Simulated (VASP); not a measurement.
# A VASP study of ZnCu3H6Cl2O6 (Herbertsmithite) (r2SCAN): structure first, properties next, part 4 of 7

Aim: relax ZnCu3H6Cl2O6 (Herbertsmithite) with r2SCAN, compute its properties on that cell and hold them against experiment. The start is a cell from a database of measured crystal structures.

VASP 6.6.1; r2SCAN, no spin polarisation; plane waves and PAW (Zn, Cu, H, Cl, O).

Still holding for the runs below: This run has no spin polarisation, although Cu can carry a moment. Its electron count is odd, so without a moment it is a metal by construction. Oxides and halides of Cu are often magnetic insulators, and a metal at this level, without U or exact exchange, may be an artefact.

So far. Step 2 (Relaxing cell and atoms (r2SCAN)): It ends with a largest force of 0.007 eV/Å and a pressure of 0.03 GPa. The volume lies -0.3 % from that of the database's start, which holds the thermal and zero-point expansion of its experiment. Step 3 (Density, ELF and potential (r2SCAN)): In this run the pressure is 0.02 GPa, small enough to go on.

### Step 4. Bands along the symmetry lines (r2SCAN)

Levels along the symmetry lines show where the bands peak and cross; KPOINTS_OPT computes them in the converged potential.

INCAR reads:

```
SYSTEM = ZnCu3H6Cl2O6
PREC = Accurate
ENCUT = 520
EDIFF = 1E-06
NELM = 100
ISMEAR = 0
SIGMA = 0.05
LREAL = .FALSE.
ALGO = Normal
METAGGA = R2SCAN
LASPH = .TRUE.
NBANDS = 90
LORBIT = 11
LWAVE = .FALSE.
LCHARG = .FALSE.
KPAR = 8
```

POSCAR reads:

```
ZnCu3H6Cl2O6
1.0
    3.4799448626      2.0091471031      4.5103399292
   -3.4799448626      2.0091471031      4.5103399292
    0.0000000000     -4.0182942063      4.5103399292
Zn Cu H Cl O
1 3 6 2 6
Direct
    0.5000000000      0.5000000000      0.5000000000
    0.5000000000      0.5000000000      0.0000000000
    0.0000000000      0.5000000000      0.5000000000
    0.5000000000      0.0000000000      0.5000000000
    0.2207400231      0.8188594104      0.2207400231
    0.2207400231      0.2207400231      0.8188594104
    0.8188594104      0.2207400231      0.2207400231
    0.7792599769      0.1811405896      0.7792599769
    0.1811405896      0.7792599769      0.7792599769
    0.7792599769      0.7792599769      0.1811405896
    0.1791796702      0.1791796702      0.1791796702
    0.8208203298      0.8208203298      0.8208203298
    0.2654830559      0.6397545405      0.2654830559
    0.2654830559      0.2654830559      0.6397545405
    0.6397545405      0.2654830559      0.2654830559
    0.7345169441      0.3602454595      0.7345169441
    0.3602454595      0.7345169441      0.7345169441
    0.7345169441      0.7345169441      0.3602454595
```

KPOINTS reads:

```
Automatic mesh
0
Gamma
5 5 5
0 0 0
```

KPOINTS_OPT reads:

```
Line mode
12
Line-mode
Reciprocal
  0.00000000   0.00000000   0.00000000 GAMMA
  0.50000000   0.00000000   0.00000000 L

  0.50000000   0.00000000   0.00000000 L
  0.50000000   0.29895260  -0.29895260 B1

  0.70104740   0.50000000   0.29895260 B
  0.50000000   0.50000000   0.50000000 Z

  0.50000000   0.50000000   0.50000000 Z
  0.00000000   0.00000000   0.00000000 GAMMA

  0.00000000   0.00000000   0.00000000 GAMMA
  0.39947630   0.00000000  -0.39947630 X

  0.60052370   0.39947630   0.00000000 Q
  0.50000000   0.50000000   0.00000000 F

  0.50000000   0.50000000   0.00000000 F
  0.60052370   0.60052370   0.29895260 P1

  0.60052370   0.60052370   0.29895260 P1
  0.50000000   0.50000000   0.50000000 Z

  0.50000000   0.00000000   0.00000000 L
  0.70104740   0.39947630   0.39947630 P
```

Potentials, in the order of the species: Zn, Cu, H, Cl and O (PBE family, release 64).

Launch:

```
$ mpirun -np 8 vasp_std
```

Log:

```text
[banner, memory and clock lines left out]
running    8 mpi-ranks, on    1 nodes
 distrk:  each k-point on    1 cores,    8 groups
 distr:  one band on    1 cores,    1 groups

 POSCAR found type information on POSCAR ZnCuH ClO
 POSCAR found :  5 types and      18 ions
 [... a notice as in an earlier step ...]

 [... a notice as in an earlier step ...]

 [... a notice as in an earlier step ...]

 LDA part: xc-table for (None), standard interpolation
 POSCAR, INCAR and KPOINTS ok, starting setup
 FFT: planning ... GRIDC
 FFT: planning ... GRID_SOFT
 FFT: planning ... GRID
 WAVECAR not read
 entering main loop
       N       E                     dE             d eps       ncg     rms          rms(c)
DAV:   1     0.116983521034E+04    0.11698E+04   -0.41376E+04  3614   0.141E+03
DAV:   2     0.900309885349E+02   -0.10798E+04   -0.93064E+03  3540   0.400E+02
DAV:   3    -0.148652179877E+03   -0.23868E+03   -0.22190E+03  3688   0.180E+02
DAV:   4    -0.165395632271E+03   -0.16743E+02   -0.16372E+02  4544   0.534E+01
DAV:   5    -0.165889512450E+03   -0.49388E+00   -0.49279E+00  4424   0.966E+00    0.250E+01
DAV:   6    -0.131167691112E+03    0.34722E+02   -0.58875E+01  5152   0.886E+01    0.162E+01
DAV:   7    -0.127389900698E+03    0.37778E+01   -0.19204E+01  4704   0.997E+01    0.815E+00
DAV:   8    -0.127693397610E+03   -0.30350E+00   -0.32639E+00  4478   0.129E+01    0.343E+00
DAV:   9    -0.127721597260E+03   -0.28200E-01   -0.27799E-01  4880   0.630E+00    0.176E+00
DAV:  10    -0.127740527724E+03   -0.18930E-01   -0.10290E-01  4070   0.231E+00    0.303E-01
DAV:  11    -0.127742246408E+03   -0.17187E-02   -0.14012E-02  5392   0.125E+00    0.126E-01
DAV:  12    -0.127742303692E+03   -0.57284E-04   -0.14097E-03  5760   0.420E-01    0.493E-02
DAV:  13    -0.127742397571E+03   -0.93879E-04   -0.34656E-04  4944   0.161E-01    0.285E-02
DAV:  14    -0.127742394434E+03    0.31377E-05   -0.49303E-05  4600   0.629E-02    0.104E-02
DAV:  15    -0.127742384004E+03    0.10430E-04   -0.72317E-06  5352   0.214E-02    0.433E-03
DAV:  16    -0.127742383440E+03    0.56322E-06   -0.14507E-06  3120   0.863E-03
   1 F= -.12774238E+03 E0= -.12773747E+03  d E =-.982859E-02
 Start KPOINTS_OPT (optional k-point list driver)
k-point batch [1-19\108]
       N       E                     dE             ncg
DAV:   1     0.159281180836E+05   -0.76178E+04     3732
DAV:   2    -0.373181700792E+04   -0.19660E+05     3492
DAV:   3    -0.820206401340E+04   -0.44702E+04     3716
DAV:   4    -0.852137698209E+04   -0.31931E+03     4320
DAV:   5    -0.853033018468E+04   -0.89532E+01     4064
DAV:   6    -0.853073911725E+04   -0.40893E+00     4448
DAV:   7    -0.853076296737E+04   -0.23850E-01     4656
DAV:   8    -0.853076377285E+04   -0.80549E-03     4776
DAV:   9    -0.853076378462E+04   -0.11770E-04     3304
DAV:  10    -0.853076378509E+04   -0.46846E-06     2584
[...]
k-point batch [96-108\108]
       N       E                     dE             ncg
DAV:   1     0.253412889435E+05   -0.16524E+05     2568
DAV:   2     0.119576000985E+05   -0.13384E+05     2380
DAV:   3     0.883625633681E+04   -0.31213E+04     2518
DAV:   4     0.860816855253E+04   -0.22809E+03     2984
DAV:   5     0.860173947719E+04   -0.64291E+01     2816
DAV:   6     0.860144914084E+04   -0.29034E+00     3024
DAV:   7     0.860143150861E+04   -0.17632E-01     3256
DAV:   8     0.860143108374E+04   -0.42487E-03     3208
DAV:   9     0.860143107888E+04   -0.48575E-05     2184
DAV:  10     0.860143107859E+04   -0.29261E-06     1832
```

It took 8.7 min on 8 MPI ranks of AMD EPYC 9R45, shared host; peak memory 5.6 GiB; 69 min of CPU time.

OUTCAR, selected parts (step 4):

```text
The static configuration has the point symmetry D_3d.

 Found     19 irreducible k-points:

   k-points           NKPTS =     19   k-points in BZ     NKDIM =     19   number of bands    NBANDS=     90

   NELECT =     101.0000    total number of electrons

 E-fermi :   1.9295

 k-point     1 :       0.0000    0.0000    0.0000
  band No.  band energies     occupation
    ...
     47       0.8866      2.00000
     48       0.8866      2.00000
     49       0.9338      2.00000
     50       1.8131      1.99901
     51       1.8131      1.99901
     52       2.9170      0.00000
     53       5.0782      0.00000
     54       8.6263      0.00000
     55       8.6263      0.00000
     56       9.2968      0.00000
    ...

 k-point     2 :       0.2000    0.0000   -0.0000
  band No.  band energies     occupation
    ...
     47       0.8866      2.00000
     48       0.9002      2.00000
     49       0.9170      2.00000
     50       1.8070      1.99947
     51       1.8169      1.99855
     52       2.7896      0.00000
     53       5.5150      0.00000
     54       8.2716      0.00000
     55       8.6670      0.00000
     56       9.0771      0.00000
    ...

  Total        0.0539863      0.0539863      0.0581292      0.0000000     -0.0000000      0.0000000
  in kB        0.4571407      0.4571407      0.4922209      0.0000000     -0.0000000      0.0000000
  external PRESSURE =       0.4688341 kB  Pullay stress =       0.0000000 kB

 POSITION                                       TOTAL-FORCE (eV/Angst)
 -----------------------------------------------------------------------------------
      0.00000     -0.00000      6.76551        -0.000000     -0.000000      0.000000
      0.00000      2.00915      4.51034        -0.000000     -0.000000      0.000000
     -1.73997     -1.00457      4.51034        -0.000000     -0.000000      0.000000
      1.73997     -1.00457      4.51034        -0.000000     -0.000000      0.000000
     -2.08142      1.20171      5.68456        -0.001593      0.000920     -0.001201
      0.00000     -2.40342      5.68456        -0.000000     -0.001840     -0.001201
      2.08142      1.20171      5.68456         0.001593      0.000920     -0.001201
      2.08142     -1.20171      7.84646         0.001593     -0.000920      0.001201
     -2.08142     -1.20171      7.84646        -0.001593     -0.000920      0.001201
      0.00000      2.40342      7.84646        -0.000000      0.001840      0.001201
      0.00000     -0.00000      2.42448        -0.000000     -0.000000      0.001923
      0.00000     -0.00000     11.10654        -0.000000      0.000000     -0.001923
     -1.30244      0.75197      5.28035        -0.002759      0.001593     -0.006361
      0.00000     -1.50393      5.28035        -0.000000     -0.003186     -0.006361
      1.30244      0.75197      5.28035         0.002759      0.001593     -0.006361
      1.30244     -0.75197      8.25067         0.002759     -0.001593      0.006361
     -1.30244     -0.75197      8.25067        -0.002759     -0.001593      0.006361
      0.00000      1.50393      8.25067        -0.000000      0.003186      0.006361
 -----------------------------------------------------------------------------------
    total drift:                                0.000000     -0.000000      0.000000

  FREE ENERGIE OF THE ION-ELECTRON SYSTEM (eV)
  ---------------------------------------------------
  free  energy   TOTEN  =      -127.7423834403 eV

  energy  without entropy=     -127.7325548453  energy(sigma->0) =     -127.73746914

[... 8 parts as in an earlier step ...]

[... 5 further parts left out ...]
```

Numbers from this step:

| Property | Result |
| --- | --- |
| SCF cycles | 16 |
| bands | 90 |
| Fermi energy | 1.929 eV |
| pressure | 0.04688 GPa |

Electronic bands along the path, in eV, zero at the Fermi level; # counts the bands kept:

| point | #40 | #41 | #42 | #43 | #44 | #45 | #46 | #47 |
| --- | --- | --- | --- | --- | --- | --- | --- | --- |
| Γ | -1.04 | -1.00 | -0.12 | -0.12 | 0.99 | 3.15 | 6.70 | 6.70 |
| 0.55 of the way | -1.02 | -1.01 | -0.12 | -0.10 | 0.77 | 3.90 | 6.09 | 6.80 |
| L | -1.01 | -1.01 | -0.11 | -0.04 | 0.56 | 4.94 | 5.20 | 6.90 |
| 0.55 of the way | -1.13 | -1.00 | -0.33 | 0.28 | 0.34 | 5.25 | 5.76 | 6.29 |
| B1 | -1.20 | -1.07 | -0.37 | 0.00 | 0.61 | 5.78 | 6.15 | 6.60 |
| jump to B | -1.20 | -1.07 | -0.37 | 0.00 | 0.61 | 5.78 | 6.15 | 6.60 |
| 0.45 of the way | -1.22 | -1.13 | -0.28 | -0.16 | 0.80 | 5.82 | 6.24 | 6.79 |
| Z | -1.23 | -1.16 | -0.21 | -0.21 | 0.90 | 5.73 | 6.31 | 7.03 |
| 0.45 of the way | -1.13 | -1.10 | -0.19 | -0.19 | 0.94 | 4.29 | 6.74 | 7.18 |
| Γ | -1.04 | -1.00 | -0.12 | -0.12 | 0.99 | 3.15 | 6.70 | 6.70 |
| 0.45 of the way | -1.04 | -1.00 | -0.17 | -0.03 | 0.71 | 3.99 | 6.17 | 6.48 |
| X | -1.17 | -1.07 | -0.37 | 0.21 | 0.43 | 5.51 | 5.99 | 6.13 |
| jump to Q | -1.17 | -1.07 | -0.37 | 0.21 | 0.43 | 5.51 | 5.99 | 6.13 |
| 0.45 of the way | -1.20 | -1.08 | -0.38 | 0.15 | 0.49 | 5.57 | 5.94 | 6.32 |
| F | -1.21 | -1.09 | -0.37 | 0.12 | 0.52 | 5.59 | 5.91 | 6.44 |
| 0.55 of the way | -1.21 | -1.08 | -0.37 | 0.04 | 0.58 | 5.69 | 5.98 | 6.60 |
| P1 | -1.19 | -1.10 | -0.33 | -0.08 | 0.68 | 5.81 | 6.17 | 6.57 |
| 0.45 of the way | -1.22 | -1.14 | -0.27 | -0.17 | 0.82 | 5.81 | 6.26 | 6.82 |
| Z | -1.23 | -1.16 | -0.21 | -0.21 | 0.90 | 5.73 | 6.31 | 7.03 |
| jump to L | -1.01 | -1.01 | -0.11 | -0.04 | 0.56 | 4.94 | 5.20 | 6.90 |
| 0.45 of the way | -1.06 | -1.05 | -0.21 | -0.05 | 0.59 | 5.15 | 5.58 | 6.79 |
| P | -1.19 | -1.10 | -0.33 | -0.08 | 0.68 | 5.81 | 6.17 | 6.57 |

Of the projections kept (Zn, Cu, H, Cl, O), the largest for each band there; the rest of the weight can lie on other orbitals:

| point | #40 | #41 | #42 | #43 | #44 | #45 | #46 | #47 |
| --- | --- | --- | --- | --- | --- | --- | --- | --- |
| Γ | Cu 0.73 | Cu 0.68 | Cu 0.68 | Cu 0.68 | Cu 0.60 | Cu 0.34 | O 0.39 | O 0.39 |
| L | Cu 0.68 | Cu 0.65 | Cu 0.69 | Cu 0.72 | Cu 0.63 | O 0.37 | O 0.42 | Cu 0.66 |
| B1 | Cu 0.78 | Cu 0.68 | Cu 0.76 | Cu 0.69 | Cu 0.64 | O 0.47 | Cu 0.53 | O 0.45 |
| B | Cu 0.78 | Cu 0.68 | Cu 0.76 | Cu 0.69 | Cu 0.64 | O 0.47 | Cu 0.53 | O 0.45 |
| Z | Cu 0.81 | Cu 0.76 | Cu 0.72 | Cu 0.72 | Cu 0.62 | O 0.57 | Cu 0.38 | Cu 0.52 |
| Γ | Cu 0.73 | Cu 0.68 | Cu 0.68 | Cu 0.68 | Cu 0.60 | Cu 0.34 | O 0.39 | O 0.39 |

There is no gap at this level.

Of the bands kept, 1 crosses the Fermi level on this path.

### Step 5. Total and projected DOS (r2SCAN)

A density of states needs more k-points than a total energy; ISMEAR = -5 takes tetrahedra, and LORBIT projects the states on the PAW spheres. The mesh is finer than in the run before.

Edit INCAR of step 4 so:

```diff
@@ -5,3 +5,3 @@
 NELM = 100
-ISMEAR = 0
+ISMEAR = -5
 SIGMA = 0.05
@@ -16 +16,2 @@
 KPAR = 8
+NEDOS = 2001
```

POSCAR is that of step 4.

KPOINTS reads:

```
Automatic mesh
0
Gamma
7 7 7
0 0 0
```

Launch:

```
$ mpirun -np 8 vasp_std
```

Log:

```text
[... set-up lines as in an earlier step ...]
 entering main loop
       N       E                     dE             d eps       ncg     rms          rms(c)
DAV:   1     0.117291965191E+04    0.11729E+04   -0.41454E+04  8242   0.141E+03
DAV:   2     0.911840064879E+02   -0.10817E+04   -0.93537E+03  8216   0.400E+02
DAV:   3    -0.148531572219E+03   -0.23972E+03   -0.22329E+03  8556   0.181E+02
DAV:   4    -0.165366605073E+03   -0.16835E+02   -0.16487E+02 10496   0.536E+01
DAV:   5    -0.165882174679E+03   -0.51557E+00   -0.51454E+00 10320   0.985E+00    0.250E+01
DAV:   6    -0.131160074725E+03    0.34722E+02   -0.58783E+01 12064   0.886E+01    0.162E+01
DAV:   7    -0.127386089379E+03    0.37740E+01   -0.19150E+01 10904   0.100E+02    0.815E+00
DAV:   8    -0.127691886884E+03   -0.30580E+00   -0.32894E+00 10358   0.129E+01    0.343E+00
DAV:   9    -0.127719365935E+03   -0.27479E-01   -0.27379E-01 11280   0.633E+00    0.175E+00
DAV:  10    -0.127738385791E+03   -0.19020E-01   -0.10293E-01  9486   0.229E+00    0.307E-01
DAV:  11    -0.127739988407E+03   -0.16026E-02   -0.13154E-02 12600   0.126E+00    0.122E-01
DAV:  12    -0.127740058914E+03   -0.70507E-04   -0.14748E-03 13480   0.396E-01    0.491E-02
DAV:  13    -0.127740151218E+03   -0.92304E-04   -0.33754E-04 11392   0.154E-01    0.283E-02
DAV:  14    -0.127740147140E+03    0.40774E-05   -0.50999E-05 10784   0.627E-02    0.104E-02
DAV:  15    -0.127740136229E+03    0.10911E-04   -0.72433E-06 12544   0.215E-02    0.440E-03
DAV:  16    -0.127740135867E+03    0.36164E-06   -0.14905E-06  7168   0.859E-03
   1 F= -.12774014E+03 E0= -.12774014E+03  d E =0.000000E+00
 -----------------------------------------------------------------------------
|                                                                             |
|           W    W    AA    RRRRR   N    N  II  N    N   GGGG   !!!           |
|           W    W   A  A   R    R  NN   N  II  NN   N  G    G  !!!           |
|           W    W  A    A  R    R  N N  N  II  N N  N  G       !!!           |
|           W WW W  AAAAAA  RRRRR   N  N N  II  N  N N  G  GGG   !            |
|           WW  WW  A    A  R   R   N   NN  II  N   NN  G    G                |
|           W    W  A    A  R    R  N    N  II  N    N   GGGG   !!!           |
|                                                                             |
|     Tetrahedron method does not include variations of the Fermi             |
|     occupations, so forces and stress will be inaccurate. We suggest        |
|     using a different smearing scheme ISMEAR = 1 or 2 for metals in         |
|     relaxations.                                                            |
|                                                                             |
 -----------------------------------------------------------------------------
```

The job ended after 5 min (8 MPI ranks; peak memory 6 GiB).

OUTCAR, selected parts (step 5):

```text
   k-points           NKPTS =     44   k-points in BZ     NKDIM =     44   number of bands    NBANDS=     90

   NELECT =     101.0000    total number of electrons

 E-fermi :   1.9342

 k-point     1 :       0.0000    0.0000    0.0000
  band No.  band energies     occupation
    ...
     47       0.8880      2.00000
     48       0.8880      2.00000
     49       0.9350      2.00000
     50       1.8135      2.00000
     51       1.8135      2.00000
     52       2.9161      0.00000
     53       5.0781      0.00000
     54       8.6261      0.00000
     55       8.6261      0.00000
     56       9.2966      0.00000
    ...

  Total        0.0534554      0.0534554      0.0564809     -0.0000000     -0.0000000     -0.0000000
  in kB        0.4526445      0.4526445      0.4782638     -0.0000000     -0.0000000     -0.0000000
  external PRESSURE =       0.4611843 kB  Pullay stress =       0.0000000 kB

 POSITION                                       TOTAL-FORCE (eV/Angst)
 -----------------------------------------------------------------------------------
      0.00000     -0.00000      6.76551        -0.000000     -0.000000      0.000000
      0.00000      2.00915      4.51034        -0.000000     -0.000000      0.000000
     -1.73997     -1.00457      4.51034        -0.000000      0.000000      0.000000
      1.73997     -1.00457      4.51034        -0.000000     -0.000000      0.000000
     -2.08142      1.20171      5.68456        -0.002058      0.001188      0.000542
      0.00000     -2.40342      5.68456        -0.000000     -0.002376      0.000542
      2.08142      1.20171      5.68456         0.002058      0.001188      0.000542
      2.08142     -1.20171      7.84646         0.002058     -0.001188     -0.000542
     -2.08142     -1.20171      7.84646        -0.002058     -0.001188     -0.000542
      0.00000      2.40342      7.84646        -0.000000      0.002376     -0.000542
      0.00000     -0.00000      2.42448        -0.000000     -0.000000      0.000873
      0.00000     -0.00000     11.10654        -0.000000      0.000000     -0.000873
     -1.30244      0.75197      5.28035        -0.002378      0.001373     -0.014340
      0.00000     -1.50393      5.28035        -0.000000     -0.002746     -0.014340
      1.30244      0.75197      5.28035         0.002378      0.001373     -0.014340
      1.30244     -0.75197      8.25067         0.002378     -0.001373      0.014340
     -1.30244     -0.75197      8.25067        -0.002378     -0.001373      0.014340
      0.00000      1.50393      8.25067        -0.000000      0.002746      0.014340
 -----------------------------------------------------------------------------------
    total drift:                                0.000000     -0.000000      0.000000

  FREE ENERGIE OF THE ION-ELECTRON SYSTEM (eV)
  ---------------------------------------------------
  free  energy   TOTEN  =      -127.7401358674 eV

  energy  without entropy=     -127.7401358674  energy(sigma->0) =     -127.74013587

[... 6 parts as in an earlier step ...]

[... 10 further parts left out ...]
```

With tetrahedra the forces and stress of a metal are not exact derivatives of the energy.

This step gave:

```
irreducible k-points   : 44
free energy (TOTEN)    : -127.7401 eV
Fermi energy           : 1.934 eV
pressure               : 0.04612 GPa
DOS at the Fermi level : 6.664 states/eV/cell
```

The density of states has structure finer than the step of the table below, so its rows give means over 1 eV, whole bins alone (the curve runs from -12.0 to 7.34 eV). Peaks (eV: height): total -7.2: 22.7, -2.0: 42.8, -1.7: 28.7, -1.1: 30.6; Cu d -2.8: 6.34, -2.0: 34.3, -1.7: 21.3, -1.1: 18.4; O p -8.6: 5.81, -7.2: 11.0, -6.2: 7.11, -5.9: 6.37; Cl p -3.0: 5.77, -2.8: 6.21, -2.4: 4.86, -1.1: 5.86; Zn d -6.2: 4.30, -5.9: 9.27, -5.1: 13.4.

States under -12.0 eV and over 7.3 eV are left out. The density of states by energy, zero at the Fermi level; means over each step; 7 of 10 lines; values in states/eV/cell:

| energy (eV) | total | Cu d | O p | Cl p | Zn d | Cu p | Cu s |
| --- | --- | --- | --- | --- | --- | --- | --- |
| -10 | 0 | 0 | 0 | 0 | 0 | 0 | 0 |
| -9 | 3.42 | 0.113 | 1.61 | 0.0410 | 0.0908 | 0.0453 | 0.0707 |
| -8 | 2.56 | 0.0869 | 1.14 | 0.0463 | 0.227 | 0.0266 | 0.0887 |
| -7 | 6.04 | 0.263 | 2.86 | 0.125 | 0.327 | 0.0883 | 0.0802 |
| -6 | 11.7 | 1.08 | 3.74 | 0.0924 | 3.74 | 0.135 | 0.303 |
| -5 | 11.5 | 1.33 | 3.74 | 0.0946 | 3.77 | 0.293 | 0.109 |
| -4 | 6.51 | 0.786 | 2.93 | 0.299 | 0.618 | 0.217 | 0.0429 |
| -3 | 12.8 | 3.33 | 1.72 | 3.71 | 0.540 | 0.0759 | 0.0683 |
| -2 | 21.1 | 14.3 | 2.36 | 1.66 | 0.522 | 0.0756 | 0.0400 |
| -1 | 6.59 | 4.07 | 0.553 | 1.04 | 0.0781 | 0.0117 | 0.112 |
| 0 | 4.42 | 2.83 | 0.973 | 0.0913 | 0.0170 | 0.0261 | 0.0174 |
| 1 | 1.59 | 0.914 | 0.511 | 0.00916 | 0.00119 | 0.00624 | 0.00211 |
| 2 | 0 | 0 | 0 | 0 | 0 | 0 | 0 |
| 3 | 0.0372 | 0.00142 | 0.00118 | 5.4e-4 | 1.7e-4 | 8.5e-5 | 0.00411 |
| 4 | 0.465 | 0.0142 | 0.0349 | 0.0157 | 0.00232 | 0.00325 | 0.0459 |
| 5 | 1.32 | 0.0282 | 0.175 | 0.0567 | 0.00944 | 0.0156 | 0.108 |
| 6 | 2.71 | 0.0481 | 0.314 | 0.0774 | 0.00970 | 0.0973 | 0.219 |

The finer mesh and the other smearing move the Fermi level by +0.00 eV from the 5×5×5 run, a small shift, which tests the Fermi level alone. Of the states within 0.3 eV of the Fermi level, the largest shares in the PAW spheres are Cu d 64 % and O p 22 %. The rest lies in smaller channels or between the spheres.

(Continued in part 5 of 7.)

[Lines on the potential files, build, host, timing and source positions are cut from VASP's logs without a mark.]

[Logs are printed without paths, hosts, clocks, repeated set-up lines and the standing remarks that a program may print on its own settings, such as how far it seeks lower states.]

[Hosts, paths, dates, database ids (printed as entryN), source tags and the programs' standing remarks are cut or masked in the printed files.]

[A measured line is paired with the nearest computed mode of its activity, which favours agreement.]

[In band tables of VASP the shares of atoms and orbitals are scaled to a sum of 1 inside the atoms' spheres.]
